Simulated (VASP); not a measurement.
# Ta2Se under strain, part 2 of 4

Aim: follow the pressure of Ta2Se through compression, expansion and shear. All runs use PBEsol. Left out of this account: 1 further run (fields: a reference on another mesh). The start is a cell from a database of measured crystal structures.

VASP 6.6.1; PBEsol; plane waves and PAW (Ta_pv, Se).

Still holding for the runs below: The k-mesh is coarse for a metal. Spin-orbit coupling is off here; with elements this heavy it splits and shifts levels by tenths of an eV or more.

So far, pressure (GPa): step 2 (bands, cell as listed) -2.66.

## Step 3: Bands, volume times 1.04

The cell is expanded evenly, with fractional positions held.

File INCAR:

```
SYSTEM = Ta2Se
PREC = Accurate
ENCUT = 400
EDIFF = 1E-06
NELM = 100
ISMEAR = -1
SIGMA = 0.05
LREAL = .FALSE.
ALGO = Normal
GGA = PS
NBANDS = 44
LASPH = .TRUE.
LORBIT = 11
LWAVE = .FALSE.
LCHARG = .FALSE.
KPAR = 4
```

File POSCAR:

```
Ta2Se
1.0
    3.4194129879      0.0000000000      0.0000000000
    0.0000000000      3.4194129879      0.0000000000
    0.0000000000      0.0000000000      9.9613832584
Ta Se
4 2
Direct
    0.5000000000      0.0000000000      0.7553000000
    0.0000000000      0.5000000000      0.2447000000
    0.5000000000      0.0000000000      0.0776000000
    0.0000000000      0.5000000000      0.9224000000
    0.5000000000      0.0000000000      0.3665000000
    0.0000000000      0.5000000000      0.6335000000
```

File KPOINTS:

```
Automatic mesh
0
Gamma
9 9 3
0 0 0
```

File KPOINTS_OPT:

```
Line mode
16
Line-mode
Reciprocal
  0.00000000   0.00000000   0.00000000 GAMMA
  0.00000000   0.50000000   0.00000000 X

  0.00000000   0.50000000   0.00000000 X
  0.50000000   0.50000000   0.00000000 M

  0.50000000   0.50000000   0.00000000 M
  0.00000000   0.00000000   0.00000000 GAMMA

  0.00000000   0.00000000   0.00000000 GAMMA
  0.00000000   0.00000000   0.50000000 Z

  0.00000000   0.00000000   0.50000000 Z
  0.00000000   0.50000000   0.50000000 R

  0.00000000   0.50000000   0.50000000 R
  0.50000000   0.50000000   0.50000000 A

  0.50000000   0.50000000   0.50000000 A
  0.00000000   0.00000000   0.50000000 Z

  0.00000000   0.50000000   0.00000000 X
  0.00000000   0.50000000   0.50000000 R

  0.50000000   0.50000000   0.00000000 M
  0.50000000   0.50000000   0.50000000 A
```

Potentials, in the order of the species: Ta_pv and Se (PBE family, release 64).

Command:

```
mpirun -np 4 vasp_std
```

Output:

```text
[banner, memory and clock lines left out]
running    4 mpi-ranks, on    1 nodes
 distrk:  each k-point on    1 cores,    4 groups
 distr:  one band on    1 cores,    1 groups

 POSCAR found type information on POSCAR TaSe
 POSCAR found :  2 types and       6 ions
 [... a notice as in an earlier step ...]

 LDA part: xc-table for (Slater+PW92), standard interpolation
 POSCAR, INCAR and KPOINTS ok, starting setup
 FFT: planning ... GRIDC
 FFT: planning ... GRID_SOFT
 FFT: planning ... GRID
 WAVECAR not read
 entering main loop
       N       E                     dE             d eps       ncg     rms          rms(c)
DAV:   1     0.451783649028E+03    0.45178E+03   -0.25294E+04  2640   0.104E+03
DAV:   2    -0.423115782242E+02   -0.49410E+03   -0.47579E+03  2992   0.335E+02
DAV:   3    -0.643416930531E+02   -0.22030E+02   -0.21487E+02  3256   0.677E+01
DAV:   4    -0.647034847463E+02   -0.36179E+00   -0.35982E+00  3032   0.854E+00
DAV:   5    -0.647073858609E+02   -0.39011E-02   -0.38996E-02  3076   0.863E-01    0.276E+01
DAV:   6    -0.619956051894E+02    0.27118E+01   -0.12919E+01  3128   0.226E+01    0.131E+01
DAV:   7    -0.615259230508E+02    0.46968E+00   -0.91045E+00  3280   0.119E+01    0.784E+00
DAV:   8    -0.606115223994E+02    0.91440E+00   -0.26840E+00  3076   0.967E+00    0.101E+00
DAV:   9    -0.606217648974E+02   -0.10242E-01   -0.18808E-01  3024   0.203E+00    0.569E-01
DAV:  10    -0.606205727778E+02    0.11921E-02   -0.62777E-03  3172   0.414E-01    0.203E-01
DAV:  11    -0.606202414941E+02    0.33128E-03   -0.14192E-03  3304   0.181E-01    0.986E-02
DAV:  12    -0.606202170529E+02    0.24441E-04   -0.23081E-04  3020   0.825E-02    0.245E-02
DAV:  13    -0.606202160846E+02    0.96825E-06   -0.23213E-05  3004   0.252E-02    0.165E-02
DAV:  14    -0.606202138478E+02    0.22368E-05   -0.62586E-06  2996   0.128E-02    0.222E-03
DAV:  15    -0.606202137922E+02    0.55638E-07   -0.69679E-07  1488   0.461E-03
   1 F= -.60620214E+02 E0= -.60605101E+02  d E =-.302247E-01
 Start KPOINTS_OPT (optional k-point list driver)
k-point batch [1-30\144]
       N       E                     dE             ncg
DAV:   1    -0.377602332124E+04   -0.38274E+05     2664
DAV:   2    -0.187382960233E+05   -0.14962E+05     3016
DAV:   3    -0.194219499146E+05   -0.68365E+03     3280
DAV:   4    -0.194346675062E+05   -0.12718E+02     3084
DAV:   5    -0.194348347834E+05   -0.16728E+00     3040
DAV:   6    -0.194348391952E+05   -0.44118E-02     3152
DAV:   7    -0.194348392981E+05   -0.10284E-03     3124
DAV:   8    -0.194348393009E+05   -0.27852E-05     2492
DAV:   9    -0.194348393010E+05   -0.14724E-06     1820
[...]
k-point batch [121-144\144]
       N       E                     dE             ncg
DAV:   1     0.556655738495E+04   -0.47180E+05     2144
DAV:   2    -0.610577224057E+04   -0.11672E+05     2400
DAV:   3    -0.661827811437E+04   -0.51251E+03     2524
DAV:   4    -0.662688938320E+04   -0.86113E+01     2580
DAV:   5    -0.662697573001E+04   -0.86347E-01     2548
DAV:   6    -0.662697732747E+04   -0.15975E-02     2584
DAV:   7    -0.662697737042E+04   -0.42943E-04     2576
DAV:   8    -0.662697737143E+04   -0.10094E-05     2000
DAV:   9    -0.662697737153E+04   -0.99600E-07     1436
```

Elapsed: 72 s, on 4 MPI ranks of Intel Xeon Platinum 8375C at 2.90GHz (Ice Lake), shared host; peak memory 1.1 GiB.

OUTCAR, selected parts (step 3):

```text
  LATTYP: Found a simple tetragonal cell.
 ALAT       =     3.4194129879
 C/A-ratio  =     2.9131851852

 Found     30 irreducible k-points:

   dimension x,y,z NGX =    24 NGY =   24 NGZ =   70
   dimension x,y,z NGXF=    48 NGYF=   48 NGZF=  140

   ENCUT  =  400.0 eV  29.40 Ry    5.42 a.u.   5.58  5.58 16.24*2*pi/ulx,y,z

   NELECT =      56.0000    total number of electrons

 E-fermi :   5.9260

 k-point     1 :       0.0000    0.0000    0.0000
  band No.  band energies     occupation
    ...
     22       2.8760      2.00000
     23       3.3740      2.00000
     24       3.3740      2.00000
     25       4.8001      2.00000
     26       5.8082      1.82690
     27       6.1030      0.05646
     28       6.1030      0.05646
     29       6.2934      0.00129
     30       6.2934      0.00129
     31       6.5719      0.00000
    ...

 k-point     2 :       0.1111    0.0000    0.0000
  band No.  band energies     occupation
    ...
     24       3.5705      2.00000
     25       4.9734      2.00000
     26       5.6529      1.99155
     27       5.6776      1.98620
     28       5.9225      1.03535
     29       6.0235      0.24935
     30       6.2187      0.00572
     31       6.5961      0.00000
     32       7.3579      0.00000
     33       7.4893      0.00000
    ...

  Total       -6.5528199     -6.5528199     -5.8978375      0.0000000      0.0000000     -0.0000000
  in kB      -90.1396880    -90.1396880    -81.1298400      0.0000000      0.0000000     -0.0000000
  external PRESSURE =     -87.1364054 kB  Pullay stress =       0.0000000 kB

  energy-cutoff  :      400.00
  volume of cell :      116.47
      direct lattice vectors                 reciprocal lattice vectors
     3.419412988  0.000000000  0.000000000     0.292447857  0.000000000  0.000000000
     0.000000000  3.419412988  0.000000000     0.000000000  0.292447857  0.000000000
     0.000000000  0.000000000  9.961383258     0.000000000  0.000000000  0.100387664

 POSITION                                       TOTAL-FORCE (eV/Angst)
 -----------------------------------------------------------------------------------
      1.70971      0.00000      7.52383         0.000000      0.000000      0.394991
      0.00000      1.70971      2.43755         0.000000      0.000000     -0.394991
      1.70971      0.00000      0.77300        -0.000000      0.000000     -0.097495
      0.00000      1.70971      9.18838         0.000000      0.000000      0.097495
      1.70971      0.00000      3.65085         0.000000      0.000000     -0.472123
      0.00000      1.70971      6.31054         0.000000      0.000000      0.472123
 -----------------------------------------------------------------------------------
    total drift:                                0.000000      0.000000      0.000000

  FREE ENERGIE OF THE ION-ELECTRON SYSTEM (eV)
  ---------------------------------------------------
  free  energy   TOTEN  =       -60.6202137922 eV

  energy  without entropy=      -60.5899891347  energy(sigma->0) =      -60.60510146

 total charge
# of ion       s       p       d       tot
------------------------------------------
    1        0.311   6.141   2.342   8.795
    2        0.311   6.141   2.342   8.795
    3        0.344   6.165   2.349   8.858
    4        0.344   6.165   2.349   8.858
    5        1.467   2.333   0.068   3.867
    6        1.467   2.333   0.068   3.867
--------------------------------------------------
tot          4.243  29.278   9.520  43.040

[... 4 parts as in an earlier step ...]

[... 6 further parts left out ...]
```

This step gave:

* free energy (TOTEN): -60.6202 eV
* energy at zero smearing: -60.6051 eV
* Fermi energy: 5.926 eV
* pressure: -8.714 GPa

Electronic bands along the path, in eV, zero at the Fermi level; # counts the bands kept:

```tsv
point	#11	#12	#13	#14	#15	#16	#17	#18
Γ	-1.13	-0.12	0.18	0.18	0.37	0.37	0.65	1.17
0.47 of the way	-1.24	-1.10	-0.38	-0.20	0.07	0.53	0.72	0.98
X	-1.31	-1.31	-1.19	-1.19	0.53	0.53	1.20	1.20
0.53 of the way	-1.59	-1.59	-1.37	-1.37	0.56	0.56	2.23	2.23
M	-1.81	-1.81	-0.45	-0.45	1.23	1.23	2.59	2.59
0.53 of the way	-1.93	-1.51	-1.25	-0.07	0.22	0.72	1.55	1.57
Γ	-1.13	-0.12	0.18	0.18	0.37	0.37	0.65	1.17
0.47 of the way	-1.11	-0.12	0.18	0.18	0.36	0.36	0.64	0.98
Z	-1.08	-0.12	0.18	0.18	0.35	0.35	0.64	0.77
0.47 of the way	-1.10	-0.77	-0.48	-0.21	0.32	0.52	0.52	0.59
R	-1.35	-1.35	-0.99	-0.99	0.71	0.71	1.42	1.42
0.47 of the way	-1.71	-1.71	-1.20	-1.20	0.27	0.27	2.21	2.21
A	-1.81	-1.81	-0.43	-0.43	0.68	0.68	2.67	2.67
0.53 of the way	-1.76	-1.53	-1.20	-0.82	-0.01	1.11	1.31	1.84
Z	-1.08	-0.12	0.18	0.18	0.35	0.35	0.64	0.77
jump to X	-1.31	-1.31	-1.19	-1.19	0.53	0.53	1.20	1.20
0.53 of the way	-1.33	-1.33	-1.04	-1.04	0.63	0.63	1.31	1.31
R	-1.35	-1.35	-0.99	-0.99	0.71	0.71	1.42	1.42
jump to M	-1.81	-1.81	-0.45	-0.45	1.23	1.23	2.59	2.59
0.47 of the way	-1.81	-1.81	-0.44	-0.44	0.97	0.97	2.63	2.63
A	-1.81	-1.81	-0.43	-0.43	0.68	0.68	2.67	2.67
```

Of the projections kept (Ta, Se), the largest for each band there; the rest of the weight can lie on other orbitals:

```tsv
point	#11	#12	#13	#14	#15	#16	#17	#18
Γ	Ta 0.96	Ta 0.99	Ta 0.99	Ta 0.99	Ta 0.93	Ta 0.93	Ta 0.98	Ta 0.65
X	Ta 0.95	Ta 0.95	Ta 0.90	Ta 0.90	Ta 0.93	Ta 0.93	Ta 0.80	Ta 0.80
M	Ta 1.00	Ta 1.00	Ta 0.98	Ta 0.98	Ta 0.90	Ta 0.90	Ta 0.90	Ta 0.90
Γ	Ta 0.96	Ta 0.99	Ta 0.99	Ta 0.99	Ta 0.93	Ta 0.93	Ta 0.98	Ta 0.65
Z	Ta 0.97	Ta 0.99	Ta 0.99	Ta 0.99	Ta 0.94	Ta 0.94	Ta 0.97	Ta 0.57
R	Ta 0.95	Ta 0.95	Ta 0.94	Ta 0.94	Ta 0.89	Ta 0.89	Ta 0.81	Ta 0.81
```

Force by atom:

```tsv
atom	x (eV/Å)	y (eV/Å)	z (eV/Å)	size
Ta1	0.000	0.000	0.395	0.395
Ta2	0.000	0.000	-0.395	0.395
Ta3	0.000	0.000	-0.097	0.097
Ta4	0.000	0.000	0.097	0.097
Se5	0.000	0.000	-0.472	0.472
Se6	0.000	0.000	0.472	0.472
```

 The pressure is -8.71 GPa.

Between step 2 and this run (cell volume +4.0 %) the value for the pressure moves from -2.66 GPa to -8.71 GPa.

## Step 4: Bands, volume times 1.08

The cell is expanded evenly, with fractional positions held.

INCAR is that of step 3.

POSCAR: that of step 3 with these lines changed.

```diff
@@ -2,5 +2,5 @@
 1.0
-    3.4194129879      0.0000000000      0.0000000000
-    0.0000000000      3.4194129879      0.0000000000
-    0.0000000000      0.0000000000      9.9613832584
+    3.4627012920      0.0000000000      0.0000000000
+    0.0000000000      3.4627012920      0.0000000000
+    0.0000000000      0.0000000000     10.0874901046
 Ta Se
```

KPOINTS is that of step 3.

KPOINTS_OPT is that of step 3.

Command:

```
mpirun -np 4 vasp_std
```

Output:

```text
[... set-up lines as in an earlier step ...]
 entering main loop
       N       E                     dE             d eps       ncg     rms          rms(c)
DAV:   1     0.452151585707E+03    0.45215E+03   -0.25438E+04  2648   0.103E+03
DAV:   2    -0.418388619846E+02   -0.49399E+03   -0.47562E+03  3008   0.332E+02
DAV:   3    -0.640199324402E+02   -0.22181E+02   -0.21625E+02  3232   0.671E+01
DAV:   4    -0.644002429424E+02   -0.38031E+00   -0.37822E+00  3124   0.871E+00
DAV:   5    -0.644045482409E+02   -0.43053E-02   -0.43030E-02  3072   0.885E-01    0.258E+01
DAV:   6    -0.617190614200E+02    0.26855E+01   -0.13036E+01  3108   0.218E+01    0.121E+01
DAV:   7    -0.612026347499E+02    0.51643E+00   -0.90207E+00  3308   0.115E+01    0.740E+00
DAV:   8    -0.602995099382E+02    0.90312E+00   -0.25818E+00  3068   0.909E+00    0.103E+00
DAV:   9    -0.603098921190E+02   -0.10382E-01   -0.18304E-01  3024   0.196E+00    0.620E-01
DAV:  10    -0.603081121021E+02    0.17800E-02   -0.81202E-03  3140   0.475E-01    0.190E-01
DAV:  11    -0.603077940855E+02    0.31802E-03   -0.18337E-03  3300   0.199E-01    0.976E-02
DAV:  12    -0.603077671145E+02    0.26971E-04   -0.20558E-04  2956   0.745E-02    0.290E-02
DAV:  13    -0.603077713962E+02   -0.42817E-05   -0.19387E-05  2980   0.214E-02    0.135E-02
DAV:  14    -0.603077691490E+02    0.22472E-05   -0.76675E-06  3116   0.128E-02    0.271E-03
DAV:  15    -0.603077687829E+02    0.36606E-06   -0.11565E-06  1564   0.548E-03
   1 F= -.60307769E+02 E0= -.60291949E+02  d E =-.316402E-01
 Start KPOINTS_OPT (optional k-point list driver)
k-point batch [1-30\144]
       N       E                     dE             ncg
DAV:   1    -0.447834240921E+04   -0.38468E+05     2656
DAV:   2    -0.192721231914E+05   -0.14794E+05     3012
DAV:   3    -0.199542989172E+05   -0.68218E+03     3232
DAV:   4    -0.199676355259E+05   -0.13337E+02     3144
DAV:   5    -0.199678161191E+05   -0.18059E+00     3072
DAV:   6    -0.199678210415E+05   -0.49225E-02     3188
DAV:   7    -0.199678211995E+05   -0.15801E-03     3140
DAV:   8    -0.199678212033E+05   -0.38187E-05     2520
DAV:   9    -0.199678212036E+05   -0.20984E-06     1788
[...]
k-point batch [121-144\144]
       N       E                     dE             ncg
DAV:   1     0.477883475937E+04   -0.47660E+05     2144
DAV:   2    -0.687669349166E+04   -0.11656E+05     2396
DAV:   3    -0.740217482656E+04   -0.52548E+03     2576
DAV:   4    -0.741115736446E+04   -0.89825E+01     2544
DAV:   5    -0.741125762908E+04   -0.10026E+00     2548
DAV:   6    -0.741125932108E+04   -0.16920E-02     2572
DAV:   7    -0.741125936231E+04   -0.41226E-04     2564
DAV:   8    -0.741125936349E+04   -0.11814E-05     2020
DAV:   9    -0.741125936361E+04   -0.12075E-06     1528
```

Run time: 79 s. Hardware: 4 MPI ranks; peak memory 1.1 GiB; 5.1 min of CPU time.

From OUTCAR (step 4):

```text
  LATTYP: Found a simple tetragonal cell.
 ALAT       =     3.4627012920
 C/A-ratio  =     2.9131851852

 Found     30 irreducible k-points:

   ENCUT  =  400.0 eV  29.40 Ry    5.42 a.u.   5.65  5.65 16.45*2*pi/ulx,y,z

   NELECT =      56.0000    total number of electrons

 E-fermi :   5.5820

 k-point     1 :       0.0000    0.0000    0.0000
  band No.  band energies     occupation
    ...
     22       2.7090      2.00000
     23       3.0730      2.00000
     24       3.0730      2.00000
     25       4.5628      2.00000
     26       5.4810      1.76608
     27       5.7653      0.04995
     28       5.7653      0.04995
     29       5.9296      0.00191
     30       5.9296      0.00191
     31       6.2074      0.00001
    ...

 k-point     2 :       0.1111    0.0000    0.0000
  band No.  band energies     occupation
    ...
     24       3.3222      2.00000
     25       4.7091      2.00000
     26       5.3377      1.98503
     27       5.3512      1.98041
     28       5.5612      1.20504
     29       5.6812      0.24200
     30       5.8765      0.00553
     31       6.2099      0.00001
     32       6.9535      0.00000
     33       7.0621      0.00000
    ...

  Total      -10.7167838    -10.7167838     -9.3940946      0.0000000      0.0000000      0.0000000
  in kB     -141.9586542   -141.9586542   -124.4378027      0.0000000      0.0000000      0.0000000
  external PRESSURE =    -136.1183704 kB  Pullay stress =       0.0000000 kB

  energy-cutoff  :      400.00
  volume of cell :      120.95
      direct lattice vectors                 reciprocal lattice vectors
     3.462701292  0.000000000  0.000000000     0.288791875  0.000000000  0.000000000
     0.000000000  3.462701292  0.000000000     0.000000000  0.288791875  0.000000000
     0.000000000  0.000000000 10.087490105     0.000000000  0.000000000  0.099132687

 POSITION                                       TOTAL-FORCE (eV/Angst)
 -----------------------------------------------------------------------------------
      1.73135      0.00000      7.61908        -0.000000      0.000000      0.553305
      0.00000      1.73135      2.46841         0.000000      0.000000     -0.553305
      1.73135      0.00000      0.78279         0.000000      0.000000     -0.063285
      0.00000      1.73135      9.30470        -0.000000      0.000000      0.063285
      1.73135      0.00000      3.69707         0.000000      0.000000     -0.783978
      0.00000      1.73135      6.39042         0.000000     -0.000000      0.783978
 -----------------------------------------------------------------------------------
    total drift:                                0.000000      0.000000      0.000000

  FREE ENERGIE OF THE ION-ELECTRON SYSTEM (eV)
  ---------------------------------------------------
  free  energy   TOTEN  =       -60.3077687829 eV

  energy  without entropy=      -60.2761285658  energy(sigma->0) =      -60.29194867

 total charge
# of ion       s       p       d       tot
------------------------------------------
    1        0.305   6.129   2.300   8.733
    2        0.305   6.129   2.300   8.733
    3        0.336   6.153   2.306   8.794
    4        0.336   6.153   2.306   8.794
    5        1.467   2.312   0.062   3.841
    6        1.467   2.312   0.062   3.841
--------------------------------------------------
tot          4.216  29.186   9.336  42.737

[... 5 parts as in an earlier step ...]

[... 6 further parts left out ...]
```

This step gave:

```yaml
free_energy_toten: -60.3078 eV
energy_at_zero_smearing: -60.2919 eV
fermi_energy: 5.582 eV
pressure: -13.61 GPa
```

Electronic bands along the path, in eV, zero at the Fermi level; # counts the bands kept:

```tsv
point	#11	#12	#13	#14	#15	#16	#17	#18
Γ	-1.02	-0.10	0.18	0.18	0.35	0.35	0.63	1.10
0.47 of the way	-1.18	-1.03	-0.35	-0.20	0.06	0.51	0.69	0.95
X	-1.24	-1.24	-1.16	-1.16	0.50	0.50	1.15	1.15
0.47 of the way	-1.62	-1.62	-1.23	-1.23	0.41	0.41	2.10	2.10
M	-1.73	-1.73	-0.51	-0.51	1.18	1.18	2.45	2.45
0.47 of the way	-2.09	-1.57	-1.28	-0.61	0.31	0.70	1.72	1.78
Γ	-1.02	-0.10	0.18	0.18	0.35	0.35	0.63	1.10
0.47 of the way	-1.00	-0.10	0.18	0.18	0.34	0.34	0.62	0.90
Z	-0.98	-0.10	0.18	0.18	0.34	0.34	0.62	0.68
0.47 of the way	-1.03	-0.73	-0.45	-0.20	0.29	0.49	0.50	0.58
R	-1.27	-1.27	-0.96	-0.96	0.68	0.68	1.35	1.35
0.47 of the way	-1.65	-1.65	-1.16	-1.16	0.27	0.27	2.14	2.14
A	-1.72	-1.72	-0.48	-0.48	0.65	0.65	2.53	2.53
0.53 of the way	-1.69	-1.45	-1.13	-0.76	-0.01	1.07	1.26	1.76
Z	-0.98	-0.10	0.18	0.18	0.34	0.34	0.62	0.68
jump to X	-1.24	-1.24	-1.16	-1.16	0.50	0.50	1.15	1.15
0.47 of the way	-1.25	-1.25	-1.02	-1.02	0.58	0.58	1.24	1.24
R	-1.27	-1.27	-0.96	-0.96	0.68	0.68	1.35	1.35
jump to M	-1.73	-1.73	-0.51	-0.51	1.18	1.18	2.45	2.45
0.47 of the way	-1.73	-1.73	-0.50	-0.50	0.93	0.93	2.49	2.49
A	-1.72	-1.72	-0.48	-0.48	0.65	0.65	2.53	2.53
```

Of the projections kept (Ta, Se), the largest for each band there; the rest of the weight can lie on other orbitals:

```tsv
point	#11	#12	#13	#14	#15	#16	#17	#18
Γ	Ta 0.97	Ta 0.99	Ta 0.99	Ta 0.99	Ta 0.93	Ta 0.93	Ta 0.98	Ta 0.65
X	Ta 0.95	Ta 0.95	Ta 0.97	Ta 0.97	Ta 0.94	Ta 0.94	Ta 0.80	Ta 0.80
M	Ta 1.00	Ta 1.00	Ta 0.98	Ta 0.98	Ta 0.90	Ta 0.90	Ta 0.89	Ta 0.89
Γ	Ta 0.97	Ta 0.99	Ta 0.99	Ta 0.99	Ta 0.93	Ta 0.93	Ta 0.98	Ta 0.65
Z	Ta 0.97	Ta 0.99	Ta 0.99	Ta 0.99	Ta 0.95	Ta 0.95	Ta 0.98	Ta 0.57
R	Ta 0.95	Ta 0.95	Ta 0.95	Ta 0.95	Ta 0.89	Ta 0.89	Ta 0.81	Ta 0.81
```

Force by atom:

```tsv
atom	x (eV/Å)	y (eV/Å)	z (eV/Å)	size
Ta1	0.000	0.000	0.553	0.553
Ta2	0.000	0.000	-0.553	0.553
Ta3	0.000	0.000	-0.063	0.063
Ta4	0.000	0.000	0.063	0.063
Se5	0.000	0.000	-0.784	0.784
Se6	0.000	0.000	0.784	0.784
```

 The pressure is -13.61 GPa.

Between step 2 and this run (cell volume +8.0 %) the value for the pressure moves from -2.66 GPa to -13.6 GPa.

(Part 2 of 4 ends here.)

[Lines on the potential files, build, host, timing and source positions are cut from VASP's logs without a mark.]

[Logs are printed without paths, hosts, clocks, repeated set-up lines and the standing remarks that a program may print on its own settings, such as how far it seeks lower states.]

[Hosts, paths, dates, database ids (printed as entryN), source tags and the programs' standing remarks are cut or masked in the printed files.]

[A measured line is paired with the nearest computed mode of its activity, which favours agreement.]

[In band tables of VASP the shares of atoms and orbitals are scaled to a sum of 1 inside the atoms' spheres.]
